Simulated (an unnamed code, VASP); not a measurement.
**BAs: VASP beside the unnamed code**

Wanted: the spread between two codes on one cell, functional and k mesh. The cell is taken from a series of runs on this material, whose earlier steps may have relaxed, scaled, displaced or heated it; both programs get it as it stands.

Main program and level: unnamed code; plane waves, with VASP 6.6.1 beside it; PBE.

## Step 1: Starting point

The structure is tetragonal, space group I-4m2 (No. 119). The conventional cell has a = 3.333 Å, b = 3.333 Å, c = 4.855 Å, α = 90.00°, β = 90.00°, γ = 90.00°. Nearest to B lie 4 As at 2.06 Å. Nearest to As lie 4 B at 2.06 Å. Farther neighbours are not listed.

As a file:

```
B As
1.0
     0.00000    2.35657    2.42750
     2.35657    0.00000    2.42750
     2.35657    2.35657    0.00000
B As
1 1
Direct
  0.00000 0.00000 0.00000
  0.75000 0.75000 0.75000
```

## Step 2: VASP: zone-centre phonons, PBE

Second derivatives magnify differences that forces hide, and they need a tight electronic threshold.

Lines of VASP's logs that name or quote its potential files are left out.

The input, INCAR:

```
SYSTEM = BAs
PREC = Accurate
ENCUT = 500
EDIFF = 1E-08
NELM = 120
ISMEAR = 0
SIGMA = 0.01
LREAL = .FALSE.
ALGO = Normal
GGA = PE
NBANDS = 10
LORBIT = 11
LWAVE = .FALSE.
LCHARG = .FALSE.
ISIF = 2
IBRION = 8
LEPSILON = .TRUE.
LASPH = .TRUE.
GGA_COMPAT = .FALSE.
EFERMI = MIDGAP
KPAR = 2
```

The input, POSCAR:

```
BAs
1.0
    0.0000000000      2.3565707312      2.4274976956
    2.3565707312      0.0000000000      2.4274976956
    2.3565707312      2.3565707312      0.0000000000
B As
1 1
Direct
    0.0000000000      0.0000000000      0.0000000000
    0.7500000000      0.7500000000      0.7500000000
```

The input, KPOINTS:

```
Automatic mesh
0
Gamma
12 12 12
0 0 0
```

The projector-augmented-wave data sets are B and As (PBE family, release 64).

Started as:

```console
$ mpirun -np 2 vasp_std
```

Numbers of over 12 decimals in the logs are rounded to 6 here.

The log of the run:

```text
[banner, memory and clock lines left out]
running    2 mpi-ranks, on    1 nodes
 distrk:  each k-point on    1 cores,    2 groups
 distr:  one band on    1 cores,    1 groups

 POSCAR found type information on POSCAR B As
 POSCAR found :  2 types and       2 ions
 LDA part: xc-table for (Slater+PW92), standard interpolation
 POSCAR, INCAR and KPOINTS ok, starting setup
 FFT: planning ... GRIDC
 FFT: planning ... GRID_SOFT
 FFT: planning ... GRID
 WAVECAR not read
 entering main loop
       N       E                     dE             d eps       ncg     rms          rms(c)
DAV:   1     0.120407092919E+02    0.12041E+02   -0.37124E+03  3268   0.683E+02
DAV:   2    -0.114118186637E+02   -0.23453E+02   -0.22278E+02  4618   0.106E+02
DAV:   3    -0.120454882583E+02   -0.63367E+00   -0.63248E+00  3942   0.171E+01
DAV:   4    -0.120471164060E+02   -0.16281E-02   -0.16280E-02  4006   0.948E-01
DAV:   5    -0.120471188225E+02   -0.24166E-05   -0.24165E-05  3796   0.357E-02    0.500E+00
DAV:   6    -0.114566738787E+02    0.59044E+00   -0.16772E+00  3526   0.571E+00    0.244E+00
DAV:   7    -0.113946651604E+02    0.62009E-01   -0.20392E-01  3996   0.237E+00    0.988E-01
DAV:   8    -0.113876821534E+02    0.69830E-02   -0.21156E-02  3598   0.878E-01    0.103E-01
DAV:   9    -0.113879914255E+02   -0.30927E-03   -0.71833E-04  3756   0.171E-01    0.595E-02
DAV:  10    -0.113881529327E+02   -0.16151E-03   -0.21803E-04  3622   0.954E-02    0.135E-02
DAV:  11    -0.113881580896E+02   -0.51568E-05   -0.54671E-06  4108   0.170E-02    0.115E-02
DAV:  12    -0.113881580225E+02    0.67077E-07   -0.26913E-06  3574   0.961E-03    0.346E-03
DAV:  13    -0.113881580758E+02   -0.53358E-07   -0.82780E-08  3978   0.199E-03    0.116E-03
DAV:  14    -0.113881581893E+02   -0.11351E-06   -0.14661E-08  3562   0.839E-04    0.110E-04
DAV:  15    -0.113881581947E+02   -0.54008E-08   -0.34948E-10  2038   0.149E-04
   1 F= -.11388158E+02 E0= -.11388158E+02  d E =0.000000E+00
 Linear response reoptimize wavefunctions to high precision
DAV:   1    -0.113881581857E+02    0.90340E-08   -0.91737E-11  2266   0.554E-05
DAV:   2    -0.113881581857E+02    0.10402E-10   -0.36046E-12  1924   0.140E-05
 Linear response G [H, r] |phi>, progress :
  Direction:   1
       N       E                     dE             d eps       ncg     rms
RMM:   1    -0.439062802668E+02   -0.43906E+02   -0.26571E+01  8274   0.457E+01
RMM:   2    -0.346899881421E+02    0.92163E+01   -0.27477E+00  5372   0.109E+01
RMM:   3    -0.346956943420E+02   -0.57062E-02   -0.16812E-02  5647   0.892E-01
RMM:   4    -0.346963219462E+02   -0.62760E-03    0.47107E-04  5816   0.983E-02
RMM:   5    -0.346963888939E+02   -0.66948E-04    0.67474E-05  5782   0.116E-02
RMM:   6    -0.346963953733E+02   -0.64794E-05    0.74434E-06  5810   0.170E-03
RMM:   7    -0.346963960498E+02   -0.67648E-06    0.78257E-07  5283   0.386E-04
RMM:   8    -0.346963961185E+02   -0.68653E-07    0.32595E-07  4737   0.225E-04
RMM:   9    -0.346963961206E+02   -0.21276E-08    0.92506E-07  4308   0.209E-04
RMM:  10    -0.346963961365E+02   -0.15947E-07    0.49750E-06  3832   0.209E-04
RMM:  11    -0.346963961435E+02   -0.69210E-08    0.17979E-05  3398   0.210E-04
 Linear response G [H, r] |phi>, progress :
  Direction:   2
       N       E                     dE             d eps       ncg     rms
RMM:   1    -0.351504255883E+02   -0.35150E+02    0.22382E+01  8122   0.431E+01
RMM:   2    -0.299813955698E+02    0.51690E+01   -0.19998E+00  5336   0.952E+00
RMM:   3    -0.299886995514E+02   -0.73040E-02   -0.14377E-02  5697   0.783E-01
RMM:   4    -0.299891504581E+02   -0.45091E-03    0.28666E-04  5829   0.871E-02
RMM:   5    -0.299891978921E+02   -0.47434E-04    0.46737E-05  5831   0.105E-02
RMM:   6    -0.299892025269E+02   -0.46348E-05    0.44753E-06  5790   0.155E-03
RMM:   7    -0.299892030066E+02   -0.47975E-06   -0.62522E-07  5232   0.352E-04
RMM:   8    -0.299892030520E+02   -0.45377E-07   -0.16835E-07  4750   0.201E-04
RMM:   9    -0.299892030526E+02   -0.57302E-09   -0.32706E-09  4437   0.186E-04
 Linear response G [H, r] |phi>, progress :
  Direction:   3
       N       E                     dE             d eps       ncg     rms
RMM:   1    -0.393157499698E+02   -0.39316E+02   -0.74723E+00  8091   0.439E+01
RMM:   2    -0.323328640867E+02    0.69829E+01   -0.23223E+00  5293   0.994E+00
RMM:   3    -0.323335074519E+02   -0.64337E-03   -0.21412E-02  5597   0.819E-01
RMM:   4    -0.323334461325E+02    0.61319E-04   -0.18764E-04  5742   0.902E-02
RMM:   5    -0.323334499176E+02   -0.37850E-05    0.98042E-06  5731   0.107E-02
RMM:   6    -0.323334501732E+02   -0.25561E-06    0.11456E-05  5711   0.157E-03
RMM:   7    -0.323334501176E+02    0.55591E-07    0.11091E-05  5118   0.352E-04
RMM:   8    -0.323334498821E+02    0.23545E-06    0.95237E-06  4618   0.202E-04
RMM:   9    -0.323334490215E+02    0.86058E-06    0.46455E-06  4203   0.187E-04
RMM:  10    -0.323334487977E+02    0.22388E-06    0.72292E-06  3757   0.187E-04
[...]
RMM:   3    -0.553762027884E+00   -0.21622E-04   -0.28944E-05  5583   0.239E-02
RMM:   4    -0.553762230389E+00   -0.20250E-06   -0.19763E-07  5604   0.206E-03
RMM:   5    -0.553762231813E+00   -0.14240E-08   -0.18117E-09  5078   0.199E-04
 change of polarisation eV/A/(eV/A) component  2 :     0.428     1.108    -0.326
[...]
change of polarisation eV/A/(eV/A) component  2 :     0.249     1.281     0.020
 dielectric tensor                  component  2 :     1.672     9.596     0.135
 Linear response to external field, progress :
  Direction:   3
       N       E                     dE             d eps       ncg     rms          rms(c)
RMM:   1    -0.686752172821E+00   -0.68675E+00   -0.31521E+00 12624   0.302E+00
RMM:   2    -0.702900394343E+00   -0.16148E-01   -0.70836E-03  9195   0.404E-01    0.127E+00
RMM:   3    -0.694365102298E+00    0.85353E-02   -0.57482E-03  9429   0.451E-01    0.746E-01
RMM:   4    -0.727658203271E+00   -0.33293E-01   -0.84408E-03  9219   0.572E-01    0.825E-02
RMM:   5    -0.733135462337E+00   -0.54773E-02   -0.18440E-04  9473   0.913E-02    0.117E-02
RMM:   6    -0.733422336567E+00   -0.28687E-03   -0.27179E-06  9723   0.121E-02    0.610E-03
RMM:   7    -0.733661459632E+00   -0.23912E-03   -0.20561E-06  9424   0.108E-02    0.505E-04
RMM:   8    -0.733666283273E+00   -0.48236E-05   -0.10820E-08 10034   0.662E-04    0.154E-04
RMM:   9    -0.733665286435E+00    0.99684E-06   -0.34117E-09  9128   0.339E-04    0.358E-05
RMM:  10    -0.733665723456E+00   -0.43702E-06   -0.30913E-09  8661   0.873E-05    0.560E-06
 change of polarisation eV/A/(eV/A) component  3 :     0.479     0.100     1.359
 dielectric tensor                  component  3 :     3.216     0.672    10.119
 Linear response DOF=           4
 Linear response progress:
  Degree of freedom:   1/  4
       N       E                     dE             d eps       ncg     rms          rms(c)
RMM:   1    -0.436535913269E-01   -0.43654E-01    0.72409E-04 22794   0.109E+00
RMM:   2    -0.406532436238E-01    0.30003E-02   -0.10842E-03 14962   0.215E-01    0.968E-02
RMM:   3    -0.407257326929E-01   -0.72489E-04   -0.12253E-04 15884   0.641E-02    0.514E-02
RMM:   4    -0.410159542220E-01   -0.29022E-03   -0.11254E-04 15421   0.612E-02    0.805E-03
RMM:   5    -0.409894289498E-01    0.26525E-04   -0.11491E-06 16414   0.932E-03    0.725E-04
RMM:   6    -0.409871459905E-01    0.22830E-05   -0.24100E-08 16438   0.876E-04    0.331E-04
RMM:   7    -0.409863425154E-01    0.80348E-06   -0.14228E-08 16579   0.414E-04    0.559E-05
RMM:   8    -0.409865165597E-01   -0.17404E-06   -0.10617E-08 16797   0.965E-05    0.168E-05
RMM:   9    -0.409864742798E-01    0.42280E-07   -0.10448E-08 17169   0.343E-05    0.450E-06
RMM:  10    -0.409864779891E-01   -0.37093E-08   -0.10359E-08 16709   0.152E-05    0.507E-07
 first order change of Fermi-energy   0.19678E-04
 force on displaced ion       1 direction 1 : -17.164   0.000   0.000
 Born effective charge ion    1 direction 1 :  -0.578   0.000   0.000
 Linear response progress:
  Degree of freedom:   2/  4
       N       E                     dE             d eps       ncg     rms          rms(c)
RMM:   1    -0.433953397528E-01   -0.43395E-01    0.53494E-03 13169   0.109E+00
RMM:   2    -0.407094799821E-01    0.26859E-02   -0.10824E-03  8811   0.216E-01    0.992E-02
RMM:   3    -0.407810037915E-01   -0.71524E-04   -0.13077E-04  9191   0.664E-02    0.527E-02
RMM:   4    -0.410819894734E-01   -0.30099E-03   -0.12273E-04  8977   0.637E-02    0.789E-03
RMM:   5    -0.410531018545E-01    0.28888E-04   -0.11391E-06  9526   0.928E-03    0.709E-04
RMM:   6    -0.410511302671E-01    0.19716E-05   -0.91415E-09  9541   0.847E-04    0.342E-04
RMM:   7    -0.410505967352E-01    0.53353E-06   -0.13997E-09  9627   0.379E-04    0.432E-05
RMM:   8    -0.410507644642E-01   -0.16773E-06    0.12124E-09  9826   0.762E-05    0.154E-05
RMM:   9    -0.410507352276E-01    0.29237E-07    0.14062E-09  9945   0.344E-05    0.426E-06
RMM:  10    -0.410507384477E-01   -0.32201E-08    0.43325E-10  9448   0.143E-05    0.134E-06
 first order change of Fermi-energy  -0.35707E+01
 force on displaced ion       1 direction 3 :   0.000   0.000 -17.123
 Born effective charge ion    1 direction 3 :   0.000   0.000  -0.536
 Linear response progress:
  Degree of freedom:   3/  4
       N       E                     dE             d eps       ncg     rms          rms(c)
RMM:   1    -0.389198740570E-01   -0.38920E-01    0.28784E-02 23267   0.113E+00
RMM:   2    -0.365979130500E-01    0.23220E-02   -0.89329E-04 15213   0.212E-01    0.936E-02
RMM:   3    -0.364796705777E-01    0.11824E-03   -0.16977E-05 16284   0.288E-02    0.558E-02
RMM:   4    -0.364987733699E-01   -0.19103E-04   -0.24220E-05 15890   0.362E-02    0.355E-03
RMM:   5    -0.364969917592E-01    0.17816E-05   -0.27885E-07 16745   0.359E-03    0.839E-04
RMM:   6    -0.364941425763E-01    0.28492E-05   -0.42295E-08 16460   0.101E-03    0.220E-04
RMM:   7    -0.364921590693E-01    0.19835E-05   -0.22376E-08 16872   0.351E-04    0.359E-05
RMM:   8    -0.364920897618E-01    0.69308E-07   -0.16919E-08 17367   0.434E-05    0.235E-05
RMM:   9    -0.364922018874E-01   -0.11213E-06   -0.17885E-08 17002   0.407E-05    0.277E-06
RMM:  10    -0.364921953575E-01    0.65300E-08   -0.17053E-08 16328   0.107E-05    0.184E-06
 first order change of Fermi-energy  -0.14984E-05
 force on displaced ion       2 direction 1 : -17.163   0.000   0.000
 Born effective charge ion    2 direction 1 :   0.573   0.000   0.000
 Linear response progress:
  Degree of freedom:   4/  4
       N       E                     dE             d eps       ncg     rms          rms(c)
RMM:   1    -0.388996516763E-01   -0.38900E-01    0.33137E-02 13289   0.114E+00
RMM:   2    -0.368095136953E-01    0.20901E-02   -0.88940E-04  8886   0.212E-01    0.972E-02
RMM:   3    -0.367075026819E-01    0.10201E-03   -0.13293E-05  9483   0.287E-02    0.577E-02
RMM:   4    -0.367550993931E-01   -0.47597E-04   -0.21614E-05  9241   0.358E-02    0.355E-03
RMM:   5    -0.367498243241E-01    0.52751E-05   -0.58675E-08  9756   0.336E-03    0.884E-04
RMM:   6    -0.367458013428E-01    0.40230E-05    0.63244E-09  9558   0.105E-03    0.220E-04
RMM:   7    -0.367444052996E-01    0.13960E-05    0.86566E-09  9918   0.258E-04    0.412E-05
RMM:   8    -0.367443363537E-01    0.68946E-07    0.68156E-09 10043   0.402E-05    0.236E-05
RMM:   9    -0.367444519669E-01   -0.11561E-06    0.68947E-09  9979   0.362E-05    0.211E-06
RMM:  10    -0.367444501757E-01    0.17913E-08    0.71515E-09  9454   0.108E-05    0.127E-06
 first order change of Fermi-energy   0.35713E+01
 force on displaced ion       2 direction 3 :   0.000   0.000 -17.126
 Born effective charge ion    2 direction 3 :   0.000   0.000   0.531
 Born effective charges drift removed
 Linear response finished
```

From OUTCAR (step 2):

```text
ion  position               nearest neighbor table
   1  0.000  0.000  0.000-   2 2.06   2 2.06   2 2.06   2 2.06
   2  0.750  0.750  0.750-   1 2.06   1 2.06   1 2.06   1 2.06

  LATTYP: Found a body centered tetragonal cell.
 ALAT       =     3.3326942888
 C/A-ratio  =     1.4567779012

 Subroutine GETGRP returns: Found  8 space group operations
 (whereof  8 operations were pure point group operations)

The static configuration has the point symmetry D_2d.

 Found    163 irreducible k-points:

   k-points           NKPTS =    163   k-points in BZ     NKDIM =    163   number of bands    NBANDS=     10

   dimension x,y,z NGX =    28 NGY =   28 NGZ =   24
   dimension x,y,z NGXF=    56 NGYF=   56 NGZF=   48

   ENCUT  =  500.0 eV  36.75 Ry    6.06 a.u.   6.17  6.17  6.08*2*pi/ulx,y,z

   NELECT =       8.0000    total number of electrons

 k-points in reciprocal lattice and weights: Automatic mesh
   0.00000000  0.00000000  0.00000000       0.001
   0.08333333  0.00000000  0.00000000       0.005
   0.16666667  0.00000000  0.00000000       0.005
   0.25000000 -0.00000000  0.00000000       0.005
   0.33333333 -0.00000000  0.00000000       0.005
   0.41666667  0.00000000  0.00000000       0.005
   0.50000000 -0.00000000  0.00000000       0.002
   0.08333333  0.08333333  0.00000000       0.001
   0.16666667  0.08333333  0.00000000       0.005
[...]
-0.33333333  0.16666667  0.50000000       0.002
  -0.25000000  0.25000000  0.50000000       0.001

 average (electrostatic) potential at core
       1 -26.6524       2 -48.6594

  Total        1.2078362      1.2078362      0.1223308      0.0000000      0.0000000      0.0000000
  in kB       71.7742797     71.7742797      7.2693684      0.0000000      0.0000000      0.0000000
  external PRESSURE =      50.2726426 kB  Pullay stress =       0.0000000 kB

  energy-cutoff  :      500.00
  volume of cell :       26.96
      direct lattice vectors                 reciprocal lattice vectors
     0.000000000  2.356570731  2.427497696    -0.212172711  0.212172711  0.205973419
     2.356570731  0.000000000  2.427497696     0.212172711 -0.212172711  0.205973419
     2.356570731  2.356570731  0.000000000     0.212172711  0.212172711 -0.205973419

 POSITION                                       TOTAL-FORCE (eV/Angst)
 -----------------------------------------------------------------------------------
      0.00000      0.00000      0.00000        -0.000000      0.000000      0.000000
      3.53486      3.53486      3.64125         0.000000     -0.000000      0.000000
 -----------------------------------------------------------------------------------
    total drift:                               -0.000000     -0.000000     -0.000000

 MACROSCOPIC STATIC DIELECTRIC TENSOR (including local field effects in DFT)
 ------------------------------------------------------
           9.596336    -0.000000    -0.000000
           0.000000     9.596336    -0.000000
           0.000000     0.000000    10.119387
 ------------------------------------------------------

 PIEZOELECTRIC TENSOR (including local field effects)  for field in x, y, z        (C/m^2)
          XX          YY          ZZ          XY          YZ          ZX
  --------------------------------------------------------------------------------
  x    -0.00000     0.00000     0.00000     0.00000    -0.11866     0.00000
  y    -0.00000    -0.00000     0.00000     0.00000     0.00000    -0.11866
  z     0.00000     0.00000     0.00000    -0.08294     0.00000     0.00000

 BORN EFFECTIVE CHARGES (including local field effects) (in |e|, cummulative output)
 ---------------------------------------------------------------------------------
 ion    1
    1    -0.57423     0.00000     0.00000
    2     0.00000    -0.57423     0.00000
    3     0.00000     0.00000    -0.53320
 ion    2
    1     0.57423     0.00000     0.00000
    2     0.00000     0.57423     0.00000
    3     0.00000     0.00000     0.53320

 Eigenvectors and eigenvalues of the dynamical matrix
 ----------------------------------------------------

   1 f  =   21.071342 THz   132.395148 2PiTHz  702.864320 cm-1    87.144030 meV
             X         Y         Z           dx          dy          dz
      0.000000  0.000000  0.000000     0.934829   -0.000000    0.000000
      3.534856  3.534856  3.641247    -0.355098    0.000000    0.000000

   2 f  =   21.071342 THz   132.395148 2PiTHz  702.864320 cm-1    87.144030 meV
             X         Y         Z           dx          dy          dz
      0.000000  0.000000  0.000000     0.000000    0.934829    0.000000
      3.534856  3.534856  3.641247    -0.000000   -0.355098   -0.000000

   3 f  =   21.046733 THz   132.240521 2PiTHz  702.043430 cm-1    87.042253 meV
             X         Y         Z           dx          dy          dz
      0.000000  0.000000  0.000000     0.000000    0.000000   -0.934817
      3.534856  3.534856  3.641247    -0.000000   -0.000000    0.355129

   4 f/i=    0.000203 THz     0.001275 2PiTHz    0.006767 cm-1     0.000839 meV
             X         Y         Z           dx          dy          dz
      0.000000  0.000000  0.000000    -0.317727   -0.158569    0.000000
      3.534856  3.534856  3.641247    -0.836446   -0.417448    0.000000

   5 f/i=    0.000203 THz     0.001275 2PiTHz    0.006767 cm-1     0.000839 meV
             X         Y         Z           dx          dy          dz
      0.000000  0.000000  0.000000    -0.158569    0.317727   -0.000000
      3.534856  3.534856  3.641247    -0.417448    0.836446   -0.000000

   6 f/i=    0.000507 THz     0.003184 2PiTHz    0.016903 cm-1     0.002096 meV
             X         Y         Z           dx          dy          dz
      0.000000  0.000000  0.000000    -0.000000    0.000000    0.355129
      3.534856  3.534856  3.641247    -0.000000    0.000000    0.934817

 MACROSCOPIC STATIC DIELECTRIC TENSOR IONIC CONTRIBUTION
 ------------------------------------------------------
           0.128942     0.000000     0.000000
           0.000000     0.128942     0.000000
           0.000000     0.000000     0.111425
 ------------------------------------------------------

 ELASTIC MODULI CONTR FROM IONIC RELAXATION (kBar)
 Direction    XX          YY          ZZ          XY          YZ          ZX
 --------------------------------------------------------------------------------
 XX           0.0000      0.0000      0.0000      0.0000      0.0000      0.0000
 YY           0.0000      0.0000      0.0000      0.0000      0.0000      0.0000
 ZZ           0.0000      0.0000      0.0000      0.0000      0.0000      0.0000
 XY           0.0000      0.0000      0.0000   -204.2839      0.0000      0.0000
 YZ           0.0000      0.0000      0.0000      0.0000   -218.5043      0.0000
 ZX           0.0000      0.0000      0.0000      0.0000      0.0000   -212.7048
 --------------------------------------------------------------------------------

 PIEZOELECTRIC TENSOR IONIC CONTR  for field in x, y, z        (C/m^2)
          XX          YY          ZZ          XY          YZ          ZX
  --------------------------------------------------------------------------------
  x     0.00000     0.00000     0.00000     0.00000     0.15794    -0.00000
  y     0.00000     0.00000     0.00000     0.00000     0.00000     0.15583
  z     0.00000     0.00000     0.00000     0.14196     0.00000     0.00000
```

(Continued in part 2 of 2.)

[Lines on the potential files, build, host, timing and source positions are cut from VASP's logs without a mark.]

[Logs are printed without paths, hosts, clocks, repeated set-up lines and the standing remarks that a program may print on its own settings, such as how far it seeks lower states.]

[Hosts, paths, dates, database ids (printed as entryN), source tags and the programs' standing remarks are cut or masked in the printed files.]

[VASP runs that did not converge can be left out without a line of their own.]
